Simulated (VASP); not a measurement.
# LaRu2 (Fd-3m) in VASP: a series of runs, part 2 of 2

VASP 6.6.1. Earlier steps stand in the parts before.

## (3) Single point, r2SCAN

POSCAR

```
LaRu2
1.0
    0.0000000000      3.8955128800      3.8955128800
    3.8955128800      0.0000000000      3.8955128800
    3.8955128800      3.8955128800      0.0000000000
Ru La
4 2
Direct
    0.6250000000      0.6250000000      0.6250000000
    0.1250000000      0.6250000000      0.6250000000
    0.6250000000      0.6250000000      0.1250000000
    0.6250000000      0.1250000000      0.6250000000
    0.0000000000      0.0000000000      0.0000000000
    0.2500000000      0.2500000000      0.2500000000
```

INCAR.step1

```
PREC     = Accurate       # precision mode
ENCUT    = 520            # plane-wave cutoff, eV
ISMEAR   = -5             # smearing method
SIGMA    = 0.1            # smearing width, eV
LREAL    = F              # projectors in reciprocal space
LASPH    = T              # aspherical terms in the spheres
NELM     = 100            # most SCF steps
NBANDS   = 48             # bands
GGA      = PE             # functional
ALGO     = Normal         # electronic algorithm
EDIFF    = 1E-4           # SCF threshold, eV
LWAVE    = T              # write WAVECAR
LCHARG   = F              # write CHGCAR
```

INCAR.step2

```
PREC     = Accurate       # precision mode
ENCUT    = 520            # plane-wave cutoff, eV
EDIFF    = 1E-7           # SCF threshold, eV
ISMEAR   = -5             # smearing method
SIGMA    = 0.1            # smearing width, eV
LREAL    = F              # projectors in reciprocal space
LASPH    = T              # aspherical terms in the spheres
NELM     = 100            # most SCF steps
ALGO     = Normal         # electronic algorithm
ISIF     = 2              # what is computed and relaxed
LWAVE    = F              # write WAVECAR
LCHARG   = F              # write CHGCAR
METAGGA  = R2SCAN         # meta-GGA
LMIXTAU  = T            
NBANDS   = 48             # bands
ISTART   = 1
```

KPOINTS

```
Automatic mesh
0
Gamma
  4 4 4
```

Potentials or basis: VASP PAW PBE potentials, release 64 (Ru_pv, La).

On the command line:

```bash
> cat potpaw_PBE.64/Ru_pv/POTCAR potpaw_PBE.64/La/POTCAR > POTCAR
> cp INCAR.step1 INCAR
> mpirun -np 1 vasp_std > vasp.out
> cp INCAR.step2 INCAR
> mpirun -np 1 vasp_std > vasp.out
```

Wall time 3.8 min (1 thread of Intel Xeon Platinum 8559C (Emerald Rapids), shared host); peak memory 0.29 GiB.

Results (log left out):

- Free energy: -161.6993 eV
- Pressure: -6.1 GPa
- Band gap on the k mesh: none (metal or under the smearing width)

Levels at points of the mesh, in eV from the Fermi level:
| k point | band 36 | band 37 | band 38 | band 39 | band 40 | band 41 |
| --- | --- | --- | --- | --- | --- | --- |
| (0.00, 0.00, 0.00) | 0.02 | 0.02 | 0.02 | 0.09 | 0.09 | 1.36 |
| (0.50, 0.00, 0.00) | -1.11 | -0.19 | -0.11 | -0.11 | 0.43 | 0.43 |
| (0.50, 0.50, 0.00) | -1.52 | -0.76 | -0.76 | 0.08 | 0.08 | 0.22 |

Caveat: the PAW data sets were made with another functional, which shifts forces and pressure a little; tetrahedron occupations give inexact forces and stress in metals.

## (4) Single point, r2SCAN

POSCAR is that of step 3.

INCAR.step1

```
PREC = Accurate
ENCUT = 520
ISMEAR = 0
SIGMA = 0.0422
LREAL = False
LASPH = True
NELM = 100
NBANDS = 48
GGA = PE
ALGO = Normal
EDIFF = 1E-4
LWAVE = True
LCHARG = False
```

INCAR.step2

```
PREC = Accurate
ENCUT = 520
EDIFF = 1E-6
ISMEAR = 0
SIGMA = 0.0422
LREAL = False
LASPH = True
NELM = 100
ALGO = Normal
ISIF = 2
LWAVE = False
LCHARG = False
METAGGA = R2SCAN
LMIXTAU = True
NBANDS = 48
ISTART = 1
```

KPOINTS is that of step 3.

Potentials or basis: VASP PAW PBE potentials, release 64 (Ru_pv, La).

On the command line:

```bash
> cat potpaw_PBE.64/Ru_pv/POTCAR potpaw_PBE.64/La/POTCAR > POTCAR
> cp INCAR.step1 INCAR
> mpirun -np 1 vasp_std > vasp.out
> cp INCAR.step2 INCAR
> mpirun -np 1 vasp_std > vasp.out
```

OUTCAR:

```text
PREC = Accurate
   ENCUT = 520
   EDIFF = 1E-6
   ISMEAR = 0
   LREAL = False
   LASPH = True
   NELM = 100
   ISIF = 2
   METAGGA = R2SCAN
   ISTART = 1

 ion  position               nearest neighbor table
   1  0.625  0.625  0.625-   2 2.75   3 2.75   4 2.75   3 2.75   4 2.75   2 2.75   6 3.23   5 3.23
                             6 3.23   5 3.23   6 3.23   5 3.23
   2  0.125  0.625  0.625-   1 2.75   3 2.75   4 2.75   1 2.75   3 2.75   4 2.75   5 3.23   6 3.23
                             5 3.23   6 3.23   6 3.23   5 3.23
   3  0.625  0.625  0.125-   1 2.75   1 2.75   2 2.75   4 2.75   4 2.75   2 2.75   6 3.23   5 3.23
                             6 3.23   5 3.23   6 3.23   5 3.23
   4  0.625  0.125  0.625-   1 2.75   3 2.75   1 2.75   2 2.75   3 2.75   2 2.75   6 3.23   5 3.23
                             6 3.23   5 3.23   6 3.23   5 3.23
   5  0.000  0.000  0.000-   3 3.23   4 3.23   2 3.23   3 3.23   2 3.23   4 3.23   1 3.23   1 3.23
                             1 3.23   3 3.23   2 3.23   4 3.23   6 3.37   6 3.37   6 3.37   6 3.37
   6  0.250  0.250  0.250-   2 3.23   4 3.23   2 3.23   3 3.23   3 3.23   4 3.23   1 3.23   1 3.23
                             1 3.23   3 3.23   4 3.23   2 3.23   5 3.37   5 3.37   5 3.37   5 3.37

  LATTYP: Found a face centered cubic cell.
 ALAT       =     7.7910257600

  Lattice vectors:

[... 179 lines left out ...]

 k-point     1 :       0.0000    0.0000    0.0000
  band No.  band energies     occupation
      1     -33.7223      2.00000
      2     -33.2647      2.00000
      3     -33.2647      2.00000
      4     -33.2647      2.00000
      5     -33.0807      2.00000
      6     -33.0807      2.00000
[... 397 lines left out ...]
     47      13.1018      0.00000
     48      13.1018      0.00000

------------------------ aborting loop because EDIFF is reached ----------------------------------------

  FORCE on cell =-STRESS in cart. coord.  units (eV):
  Direction    XX          YY          ZZ          XY          YZ          ZX
  --------------------------------------------------------------------------------------
  -------------------------------------------------------------------------------------
  Total       -4.5728945     -4.5728945     -4.5728945      0.0000000      0.0000000      0.0000000
  in kB      -61.9694780    -61.9694780    -61.9694780      0.0000000      0.0000000      0.0000000
  external PRESSURE =     -61.9694780 kB  Pullay stress =       0.0000000 kB

 VOLUME and BASIS-vectors are now :
 -----------------------------------------------------------------------------
  energy-cutoff  :      520.00
  volume of cell :      118.23
      direct lattice vectors                 reciprocal lattice vectors
     0.000000000  3.895512880  3.895512880    -0.128352804  0.128352804  0.128352804
     3.895512880  0.000000000  3.895512880     0.128352804 -0.128352804  0.128352804
     3.895512880  3.895512880  0.000000000     0.128352804  0.128352804 -0.128352804

 POSITION                                       TOTAL-FORCE (eV/Angst)
 -----------------------------------------------------------------------------------
      4.86939      4.86939      4.86939         0.000000     -0.000000      0.000000
      4.86939      2.92163      2.92163         0.000000     -0.000000      0.000000
      2.92163      2.92163      4.86939         0.000000     -0.000000      0.000000
      2.92163      4.86939      2.92163         0.000000     -0.000000      0.000000
      0.00000      0.00000      0.00000         0.000000      0.000000      0.000000
      1.94776      1.94776      1.94776        -0.000000     -0.000000     -0.000000
 -----------------------------------------------------------------------------------
    total drift:                                0.000000      0.000000      0.000000

  FREE ENERGIE OF THE ION-ELECTRON SYSTEM (eV)
  ---------------------------------------------------
  free  energy   TOTEN  =      -161.6754478475 eV

  energy  without entropy=     -161.6597206485  energy(sigma->0) =     -161.66758425
```

It took 2.9 min on 1 thread of Intel Xeon Platinum 8559C (Emerald Rapids), shared host; peak memory 0.29 GiB.

Results:

```yaml
Free_energy: -161.6754 eV
Pressure: -6.2 GPa
Band_gap_on_the_k_mesh: none (metal or under the smearing width)
```

Levels at points of the mesh, in eV from the Fermi level:
| k point | band 35 | band 36 | band 37 | band 38 | band 39 | band 40 | band 41 | band 42 |
| --- | --- | --- | --- | --- | --- | --- | --- | --- |
| (0.00, 0.00, 0.00) | -0.33 | -0.04 | -0.04 | -0.04 | 0.03 | 0.03 | 1.30 | 1.30 |
| (0.50, 0.00, 0.00) | -1.17 | -1.17 | -0.25 | -0.17 | -0.17 | 0.36 | 0.36 | 1.28 |
| (0.50, 0.50, 0.00) | -1.58 | -1.58 | -0.82 | -0.82 | 0.02 | 0.02 | 0.16 | 0.16 |

Caveat: the PAW data sets were made with another functional, which shifts forces and pressure a little.
